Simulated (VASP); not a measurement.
# AlInSb2 (P-4m2) in VASP: further runs, part 2 of 2

VASP 6.6.1. The steps go on from the part before.

**3. Single point, r2SCAN (strain -0.030 along x and y, +0.030 along z)**

Contents of POSCAR:

```
AlInSb2
1.0
    4.3709805738      0.0000000000      0.0000000000
    0.0000000000      4.3709805738      0.0000000000
    0.0000000000      0.0000000000      6.5392876797
Al In Sb
1 1 2
Direct
    0.0000000000      0.0000000000      0.0000000000
    0.5000000000      0.5000000000      0.5000000000
    0.0000000000      0.5000000000      0.2333653700
    0.5000000000      0.0000000000      0.7666346300
```

Contents of INCAR.step1:

```
ALGO = Normal
EDIFF = 1E-4
ENCUT = 520
GGA = PE
ISMEAR = 0
LASPH = True
LCHARG = False
LREAL = False
LWAVE = True
NBANDS = 21
NELM = 80
PREC = Accurate
SIGMA = 0.05
```

Contents of INCAR.step2:

```
ALGO = Normal
EDIFF = 1E-7
ENCUT = 520
ISIF = 2
ISMEAR = 0
ISTART = 1
LASPH = True
LCHARG = False
LMIXTAU = True
LREAL = False
LWAVE = False
METAGGA = R2SCAN
NBANDS = 21
NELM = 80
PREC = Accurate
SIGMA = 0.05
```

Contents of KPOINTS:

```
k-points
0
Gamma
  6 6 4
```

Potentials or basis: VASP PAW PBE potentials, release 64 (Al, In_d, Sb).

Run with:

```bash
> cat potpaw_PBE.64/Al/POTCAR potpaw_PBE.64/In_d/POTCAR potpaw_PBE.64/Sb/POTCAR > POTCAR
> cp INCAR.step1 INCAR
> mpirun -np 1 vasp_std > vasp.out
> cp INCAR.step2 INCAR
> mpirun -np 1 vasp_std > vasp.out
```

OUTCAR:

```text
EDIFF = 1E-7
   ENCUT = 520
   ISIF = 2
   ISMEAR = 0
   ISTART = 1
   LASPH = True
   LREAL = False
   METAGGA = R2SCAN
   NELM = 80
   PREC = Accurate

 ion  position               nearest neighbor table
   1  0.000  0.000  0.000-   3 2.67   4 2.67   3 2.67   4 2.67
   2  0.500  0.500  0.500-   3 2.80   4 2.80   4 2.80   3 2.80
   3  0.000  0.500  0.233-   1 2.67   1 2.67   2 2.80   2 2.80
   4  0.500  0.000  0.767-   1 2.67   1 2.67   2 2.80   2 2.80

  LATTYP: Found a simple tetragonal cell.
 ALAT       =     4.3709805738
 C/A-ratio  =     1.4960688041

  Lattice vectors:

 A1 = (   4.3709805738,   0.0000000000,   0.0000000000)
 A2 = (   0.0000000000,   4.3709805738,   0.0000000000)
 A3 = (   0.0000000000,   0.0000000000,   6.5392876797)

Analysis of symmetry for initial positions (statically):
=====================================================================
 Subroutine PRICEL returns:
 Original cell was already a primitive cell.

 Routine SETGRP: Setting up the symmetry group for a
 simple tetragonal supercell.

 Subroutine GETGRP returns: Found  8 space group operations
 (whereof  8 operations were pure point group operations)
 out of a pool of 16 trial point group operations.

The static configuration has the point symmetry D_2d.

Analysis of symmetry for dynamics (positions and initial velocities):
=====================================================================
 Subroutine PRICEL returns:
 Original cell was already a primitive cell.

 Routine SETGRP: Setting up the symmetry group for a
 simple tetragonal supercell.

 Subroutine GETGRP returns: Found  8 space group operations
 (whereof  8 operations were pure point group operations)
 out of a pool of 16 trial point group operations.
[... 119 lines left out ...]
   EFERMI =   0.00;   METHOD = LEGACY
   ISMEAR =     0;   SIGMA  =   0.05  broadening in eV -4-tet -1-fermi 0-gaus
   EFERMI_NEDOS =   21; number of points for ismear=-14 and -15
   IALGO  =     38    algorithm
   IMIX   =      4    mixing-type and parameters
     AMIX     =   0.40;   BMIX     =  1.00
     AMIX_MAG =   1.60;   BMIX_MAG =  1.00
  volume/ion in A,a.u.               =      31.23       210.78
  Fermi-wavevector in a.u.,A,eV,Ry     =   0.970145  1.833308 12.805543  0.941181
  Thomas-Fermi vector in A             =   2.100256
   LORBIT       =      0    0 simple, 1 ext, 2 COOP (PROOUT), +10 PAW based schemes
   METAGGA = R2SCAN    functional components
   LHFCALC =     F    Hartree Fock is set to
   AEXX    =    0.0000 exact exchange contribution
   IVDW    =     0    specifies the selected vdW correction
   LEPSILON=     F    determine dielectric tensor
   LRPA    =     F    only Hartree local field effects (RPA)
 non-spin polarized calculation
 Gauss-broadening in eV      SIGMA  =   0.05
  energy-cutoff  :      520.00
  volume of cell :      124.94
 maximum number of plane-waves:      3400
 NGX is ok and might be reduce to    36
   NGX = 17   NGY = 17   NGZ = 25

 number of electron      25.9999997 magnetization

 Free energy of the ion-electron system (eV)
  ---------------------------------------------------
  ext. energy  EPLUGINS =         0.00000000
  ---------------------------------------------------
  free energy    TOTEN  =       -81.61687591 eV

  energy without entropy =      -81.61687591  energy(sigma->0) =      -81.61687591

 E-fermi :   5.2879     XC(G=0):  -9.2045

 val. band max:        5.0027686923   @ k =   0.0000   0.0000   0.0000
 cond. band min:       5.8292038382   @ k =   0.5000   0.5000   0.0000
 fundamental gap:      0.8264351458
 Fermi energy:         5.2878915277

 k-point     1 :       0.0000    0.0000    0.0000
  band No.  band energies     occupation
      1     -10.1576      2.00000
      2     -10.0788      2.00000
      3     -10.0788      2.00000
      4     -10.0083      2.00000
      5     -10.0068      2.00000
      6      -6.3013      2.00000
[... 565 lines left out ...]
     20      11.4832      0.00000
     21      11.8129      0.00000

 [... further k-points ...]

------------------------ aborting loop because EDIFF is reached ----------------------------------------

  FORCE on cell =-STRESS in cart. coord.  units (eV):
  Direction    XX          YY          ZZ          XY          YZ          ZX
  --------------------------------------------------------------------------------------
  -------------------------------------------------------------------------------------
  Total        1.8601604      1.8601604      0.0364136      0.0000000      0.0000000      0.0000000
  in kB       23.8546357     23.8546357      0.4669669      0.0000000      0.0000000      0.0000000
  external PRESSURE =      16.0587461 kB  Pullay stress =       0.0000000 kB

 VOLUME and BASIS-vectors are now :
 -----------------------------------------------------------------------------
  energy-cutoff  :      520.00
  volume of cell :      124.94
      direct lattice vectors                 reciprocal lattice vectors
     4.370980574  0.000000000  0.000000000     0.228781616  0.000000000  0.000000000
     0.000000000  4.370980574  0.000000000     0.000000000  0.228781616  0.000000000
     0.000000000  0.000000000  6.539287680     0.000000000  0.000000000  0.152921855

 POSITION                                       TOTAL-FORCE (eV/Angst)
 -----------------------------------------------------------------------------------
      0.00000      0.00000      0.00000        -0.000000     -0.000000      0.000000
      2.18549      2.18549      3.26964         0.000000      0.000000      0.000000
      0.00000      2.18549      1.52604        -0.000000      0.000000      0.017042
      2.18549      0.00000      5.01324        -0.000000      0.000000     -0.017042
 -----------------------------------------------------------------------------------
    total drift:                                0.000000      0.000000      0.000000

  FREE ENERGIE OF THE ION-ELECTRON SYSTEM (eV)
  ---------------------------------------------------
  free  energy   TOTEN  =       -81.6168759147 eV

  energy  without entropy=      -81.6168759147  energy(sigma->0) =      -81.61687591
```

OSZICAR.step1:

```text
N       E                     dE             d eps       ncg     rms          rms(c)
DAV:   1     0.167159292848E+03    0.16716E+03   -0.10386E+04  1260   0.110E+03
DAV:   2    -0.137516473300E+01   -0.16853E+03   -0.16298E+03  1379   0.268E+02
DAV:   3    -0.147837379813E+02   -0.13409E+02   -0.13232E+02  1582   0.818E+01
DAV:   4    -0.152103242133E+02   -0.42659E+00   -0.42617E+00  1486   0.166E+01
DAV:   5    -0.152324752239E+02   -0.22151E-01   -0.22150E-01  1853   0.356E+00    0.555E+00
DAV:   6    -0.150479828869E+02    0.18449E+00   -0.28396E-01  1881   0.632E+00    0.333E+00
DAV:   7    -0.150140148905E+02    0.33968E-01   -0.19387E-01  1652   0.301E+00    0.763E-01
DAV:   8    -0.150145109951E+02   -0.49610E-03   -0.18945E-02  1640   0.142E+00    0.528E-01
DAV:   9    -0.150154808132E+02   -0.96982E-03   -0.21825E-03  1448   0.281E-01    0.178E-01
DAV:  10    -0.150158689050E+02   -0.38809E-03   -0.34353E-04  1428   0.940E-02    0.552E-02
DAV:  11    -0.150159347169E+02   -0.65812E-04   -0.51598E-05  1195   0.504E-02
   1 F= -.15015935E+02 E0= -.15015935E+02  d E =-.501640E-15
```

It took 2.3 min on 1 thread of Intel Xeon 6975P-C (Granite Rapids), shared host; peak memory 0.31 GiB.

Results:

| Property | Result |
| --- | --- |
| Free energy | -81.6169 eV |
| Pressure | 1.6 GPa |
| Largest force | 0.017 eV/Å |
| Band gap on the k mesh | 0.83 eV (least direct gap 1.02 eV) |

Forces in eV/Å, atoms in the order of the input:
```
Al   0.000  0.000  0.000
In   0.000  0.000  0.000
Sb   0.000  0.000  0.017
Sb   0.000  0.000 -0.017
```

Stress tensor (GPa, compression positive):
```
2.39 0.00 0.00
0.00 2.39 0.00
0.00 0.00 0.05
```

Caveat: the cell differs from its parent crystal (strain -0.030 along x and y, +0.030 along z); the PAW data sets were made with another functional, which shifts forces and pressure a little; spin-orbit coupling is left out, which moves the levels of the heavy elements.

**4. Single point, r2SCAN (strain +0.000 along x and y, -0.030 along z)**

Contents of POSCAR:

```
AlInSb2
1.0
    4.5061655400      0.0000000000      0.0000000000
    0.0000000000      4.5061655400      0.0000000000
    0.0000000000      0.0000000000      6.1583583003
Al In Sb
1 1 2
Direct
    0.0000000000      0.0000000000      0.0000000000
    0.5000000000      0.5000000000      0.5000000000
    0.0000000000      0.5000000000      0.2333653700
    0.5000000000      0.0000000000      0.7666346300
```

Contents of INCAR.step1:

```
PREC = Accurate ; ENCUT = 520
ISMEAR = 0 ; SIGMA = 0.05
LREAL = F ; LASPH = T
NELM = 60 ; NBANDS = 21
GGA = PE ; ALGO = Normal
EDIFF = 1E-4 ; LWAVE = T
LCHARG = F
```

Contents of INCAR.step2:

```
PREC = Accurate ; ENCUT = 520
EDIFF = 1E-6 ; ISMEAR = 0
SIGMA = 0.05 ; LREAL = F
LASPH = T ; NELM = 60
ALGO = Normal ; ISIF = 2
LWAVE = F ; LCHARG = F
METAGGA = R2SCAN ; LMIXTAU = T
NBANDS = 21 ; ISTART = 1
```

Contents of KPOINTS:

```
Automatic mesh
0
Gamma
  6 6 4
```

Run with:

```bash
> cat potpaw_PBE.64/Al/POTCAR potpaw_PBE.64/In_d/POTCAR potpaw_PBE.64/Sb/POTCAR > POTCAR
> cp INCAR.step1 INCAR
> mpirun -np 1 vasp_std > vasp.out
> cp INCAR.step2 INCAR
> mpirun -np 1 vasp_std > vasp.out
```

It took 1.9 min on 1 thread of Intel Xeon 6975P-C (Granite Rapids), shared host; peak memory 0.3 GiB.

Results (log left out):

| Property | Result |
| --- | --- |
| Free energy | -81.6414 eV |
| Pressure | 1.6 GPa |
| Largest force | 0.057 eV/Å |
| Band gap on the k mesh | 1.14 eV (least direct gap 1.20 eV) |

Forces in eV/Å, atoms in the order of the input:
```
Al   0.000  0.000  0.000
In   0.000  0.000  0.000
Sb   0.000  0.000 -0.057
Sb   0.000  0.000  0.057
```

Stress tensor (GPa, compression positive):
```
1.18 0.00 0.00
0.00 1.18 0.00
0.00 0.00 2.32
```

Levels at points of the mesh, in eV from the valence-band top:
| k point | band 9 | band 10 | band 11 | band 12 | band 13 | band 14 | band 15 | band 16 | band 17 | band 18 |
| --- | --- | --- | --- | --- | --- | --- | --- | --- | --- | --- |
| (0.00, 0.00, 0.00) | -2.51 | -2.51 | -0.04 | 0.00 | 0.00 | 1.20 | 1.45 | 1.58 | 3.33 | 3.37 |
| (0.50, 0.00, 0.00) | -4.68 | -2.89 | -2.66 | -1.47 | -0.94 | 2.18 | 2.83 | 4.78 | 4.96 | 5.15 |
| (0.50, 0.50, 0.00) | -5.87 | -2.37 | -2.25 | -2.25 | -2.10 | 1.26 | 1.61 | 1.61 | 2.21 | 8.40 |
| (0.00, 0.00, 0.50) | -3.03 | -1.85 | -1.85 | -1.29 | -1.29 | 1.56 | 1.82 | 3.14 | 3.46 | 5.79 |
| (0.50, 0.00, 0.50) | -5.55 | -1.43 | -0.92 | -0.82 | -0.80 | 1.14 | 1.39 | 3.90 | 3.96 | 4.05 |
| (0.50, 0.50, 0.50) | -5.73 | -3.17 | -2.97 | -2.83 | -2.83 | 4.47 | 4.54 | 4.54 | 4.81 | 5.14 |

Caveat: the cell differs from its parent crystal (strain +0.000 along x and y, -0.030 along z); the PAW data sets were made with another functional, which shifts forces and pressure a little; spin-orbit coupling is left out, which moves the levels of the heavy elements.

**5. Single point, r2SCAN (strain -0.015 along x and y, +0.000 along z)**

Contents of POSCAR:

```
AlInSb2
1.0
    4.4385730569      0.0000000000      0.0000000000
    0.0000000000      4.4385730569      0.0000000000
    0.0000000000      0.0000000000      6.3488229900
Al In Sb
1 1 2
Direct
    0.0000000000      0.0000000000      0.0000000000
    0.5000000000      0.5000000000      0.5000000000
    0.0000000000      0.5000000000      0.2333653700
    0.5000000000      0.0000000000      0.7666346300
```

Contents of INCAR.step1:

```
PREC     = Accurate       # precision mode
ENCUT    = 520            # plane-wave cutoff, eV
ISMEAR   = 0              # smearing method
SIGMA    = 0.05           # smearing width, eV
LREAL    = False          # projectors in reciprocal space
LASPH    = True           # aspherical terms in the spheres
NELM     = 80             # most SCF steps
NBANDS   = 21             # bands
GGA      = PE             # functional
ALGO     = Normal         # electronic algorithm
EDIFF    = 1E-4           # SCF threshold, eV
LWAVE    = True           # write WAVECAR
LCHARG   = False          # write CHGCAR
```

Contents of INCAR.step2:

```
PREC     = Accurate       # precision mode
ENCUT    = 520            # plane-wave cutoff, eV
EDIFF    = 1E-7           # SCF threshold, eV
ISMEAR   = 0              # smearing method
SIGMA    = 0.05           # smearing width, eV
LREAL    = False          # projectors in reciprocal space
LASPH    = True           # aspherical terms in the spheres
NELM     = 80             # most SCF steps
ALGO     = Normal         # electronic algorithm
ISIF     = 2              # what is computed and relaxed
LWAVE    = False          # write WAVECAR
LCHARG   = False          # write CHGCAR
METAGGA  = R2SCAN         # meta-GGA
LMIXTAU  = True         
NBANDS   = 21             # bands
ISTART   = 1
```

KPOINTS is that of step 4.

Run with:

```bash
> cat potpaw_PBE.64/Al/POTCAR potpaw_PBE.64/In_d/POTCAR potpaw_PBE.64/Sb/POTCAR > POTCAR
> cp INCAR.step1 INCAR
> mpirun -np 1 vasp_std > vasp.out
> cp INCAR.step2 INCAR
> mpirun -np 1 vasp_std > vasp.out
```

It took 2.3 min on 1 thread of Intel Xeon 6975P-C (Granite Rapids), shared host; peak memory 0.3 GiB.

The run converged. Its results:

```yaml
Free_energy: -81.6503 eV
Pressure: 1.6 GPa
Largest_force: 0.016 eV/Å
Band_gap_on_the_k_mesh: 1.03 eV (least direct gap 1.12 eV)
```

Forces on the atoms (eV/Å):
```
Al   0.000  0.000  0.000
In   0.000  0.000  0.000
Sb   0.000  0.000 -0.016
Sb   0.000  0.000  0.016
```

Stress tensor (GPa, compression positive):
```
1.73 0.00 0.00
0.00 1.73 0.00
0.00 0.00 1.27
```

Levels at points of the mesh, in eV from the valence-band top:
```
           k point  band 11  band 12  band 13  band 14  band 15  band 16
(0.00, 0.00, 0.00)    -0.23     0.00     0.00     1.12     1.62     1.62
(0.50, 0.00, 0.00)    -2.86    -1.38    -0.83     2.32     2.95     4.71
(0.50, 0.50, 0.00)    -2.40    -2.40    -2.28     1.04     1.45     1.45
(0.00, 0.00, 0.50)    -1.80    -1.23    -1.23     1.66     1.97     3.05
(0.50, 0.00, 0.50)    -1.14    -1.05    -0.73     1.03     1.38     3.66
(0.50, 0.50, 0.50)    -3.06    -2.90    -2.90     4.07     4.19     4.19
```

Caveat: the cell differs from its parent crystal (strain -0.015 along x and y, +0.000 along z); the PAW data sets were made with another functional, which shifts forces and pressure a little; spin-orbit coupling is left out, which moves the levels of the heavy elements. A k mesh can miss the band edges.

**6. Summary**

| cell | gap on the mesh (eV) | pressure (GPa) | largest force (eV/Å) |
| --- | --- | --- | --- |
| a = 4.439, b = 4.439, c = 6.254 Å, 4 atoms | 1.10 | 2.5 | 0.04 |
| a = 4.371, b = 4.371, c = 6.539 Å, 4 atoms | 0.83 | 1.6 | 0.02 |
| a = 4.506, b = 4.506, c = 6.158 Å, 4 atoms | 1.14 | 1.6 | 0.06 |
| a = 4.439, b = 4.439, c = 6.349 Å, 4 atoms | 1.03 | 1.6 | 0.02 |

Alike in all rows: task single point; level r2SCAN; potentials or basis VASP PAW PBE potentials, release 64 (Al, In_d, Sb); no spin polarisation; k mesh 6 × 6 × 4; cutoff (eV) 520; smearing gaussian 0.05 eV.

Caveats: the PAW data sets were made with another functional, which shifts forces and pressure a little; spin-orbit coupling is left out, which moves the levels of the heavy elements.

Absolute energies hang on the potentials; compare differences alone.
